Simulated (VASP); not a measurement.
**ScIn: relaxation of the atoms with PBE+D3(BJ)**

ScIn, a slab with vacuum:

```
In Sc
1.0
     3.19494    0.00000    0.00000
     0.00000    3.19494    0.00000
     0.00000    0.00000   25.94934
In Sc
3 3
Direct
  0.50000 0.50000 0.28902
  0.50000 0.50000 0.45780
  0.50000 0.50000 0.62659
  0.00000 0.00000 0.37341
  0.00000 0.00000 0.54220
  0.00000 0.00000 0.71098
```

```yaml
Program: VASP 6.6.1
Task: relaxation of the atoms
Functional: PBE
Dispersion: D3(BJ)
Potentials_or_basis: VASP PAW PBE potentials, release 64 (In_d, Sc_sv)
Cutoff: 520 eV
k_mesh: 6 × 6 × 1
Occupations: fermi-dirac, width 0.05 eV
Spin: no spin polarisation
Dipole_correction: yes
Atoms_held_fixed_from_0: "[0, 3, 1]"
Further_INCAR_settings: ALGO = Fast; EDIFF = 1e-06; IBRION = 2; EDIFFG = -0.005; NSW = 60
```

```json
{
 "Energy gained by relaxing": "2.8 meV/atom",
 "Ionic steps": "14",
 "Band gap on the k mesh": "none (metal or under the smearing width)",
 "Dispersion energy per atom": "-0.337 eV"
}
```

Step by step:
| step | energy change (eV) | largest force (eV/Å) | pressure (GPa) |
| --- | --- | --- | --- |
| 1 | 0.0000 | 0.3321 | -1.37 |
| 2 | -0.0019 | 0.3322 | -1.35 |
| 3 | -0.0055 | 0.3322 | -1.27 |
| 4 | -0.0026 | 0.3327 | -1.08 |
| 5 | -0.0060 | 0.3307 | -1.22 |
| 6 | -0.0083 | 0.3285 | -1.18 |
| 7 | -0.0109 | 0.3248 | -1.11 |
| 8 | -0.0104 | 0.3163 | -0.97 |
| 9 | -0.0116 | 0.3216 | -1.05 |
| 10 | -0.0139 | 0.3263 | -1.00 |
| 11 | -0.0170 | 0.3404 | -0.86 |
| 12 | -0.0170 | 0.3413 | -0.86 |
| 13 | -0.0170 | 0.3392 | -0.86 |
| 14 | -0.0170 | 0.3409 | -0.86 |

Final structure:
```
In Sc
1.0
     3.19494    0.00000    0.00000
     0.00000    3.19494    0.00000
     0.00000    0.00000   25.94934
In Sc
3 3
Direct
  0.50000 0.50000 0.28902
  0.50000 0.50000 0.45780
  0.50000 0.50000 0.62248
  0.00000 0.00000 0.37341
  0.00000 0.00000 0.54019
  0.00000 0.00000 0.70402
```

Levels at points of the mesh, in eV from the Fermi level:
```csv
k point,band 34,band 35,band 36,band 37,band 38,band 39
"(0.00, 0.00, 0.00)",-0.19,-0.14,-0.14,-0.10,0.23,0.82
"(0.50, 0.00, 0.00)",-1.41,-1.15,-0.45,-0.02,0.14,0.15
"(0.50, 0.50, 0.00)",-1.48,-0.64,-0.64,-0.37,0.78,0.92
```

It took 16 min on 1 thread of AMD EPYC 9R45 96-Core Processor (Zen 5), with other jobs on the host, peak memory 0.37 GiB.
